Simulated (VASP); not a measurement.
Fe8N, 9 atoms in the cell. The structure is tetragonal, space group I4/mmm (No. 139). The conventional cell has a = 5.708 Å, b = 5.708 Å, c = 6.186 Å, α = 90.00°, β = 90.00°, γ = 90.00°. Around Fe (site symmetry -4m2) lie 12 Fe at 2.54 to 2.87 Å. Around Fe (site symmetry m2m) lie 1 N at 1.95 Å. Fe (site symmetry 4mm) has 1 N at 1.85 Å as nearest neighbours. N (site symmetry 4/mmm) is surrounded by 6 Fe at 1.85 to 1.95 Å. The cell comes from a database or a generator and needn't be the stable form of this composition.

```yaml
Program: VASP 6.6.1
Task: single point
Functional: LDA
Potentials_or_basis: VASP PAW LDA potentials, release 64 (Fe_pv, N)
Cutoff: 520 eV
k_mesh: 7 × 7 × 7
Occupations: gaussian, width 0.1 eV
Spin: collinear spin, ferromagnetic start
Starting_moments: "[3.0, 3.0, 3.0, 3.0, 3.0, 3.0, 3.0, 3.0, 0.0] μB"
Further_INCAR_settings: ALGO = Normal; EDIFF = 1e-06
```

Potentials or basis: VASP PAW LDA potentials, release 64 (Fe_pv, N).

Launch:

```console
$ cat potpaw_LDA.64/Fe_pv/POTCAR potpaw_LDA.64/N/POTCAR > POTCAR
$ mpirun -np 1 vasp_std > vasp.out
```

Hardware: 1 thread of Intel(R) Xeon(R) Platinum 8375C CPU @ 2.90GHz (Ice Lake) (shared host).

Q: How long does it take, and how much memory?

A: Wall time 12 min on 1 thread of Intel(R) Xeon(R) Platinum 8375C CPU @ 2.90GHz (Ice Lake), on a shared host, peak memory 0.49 GiB. Counts: scf iterations 17, k points 40.
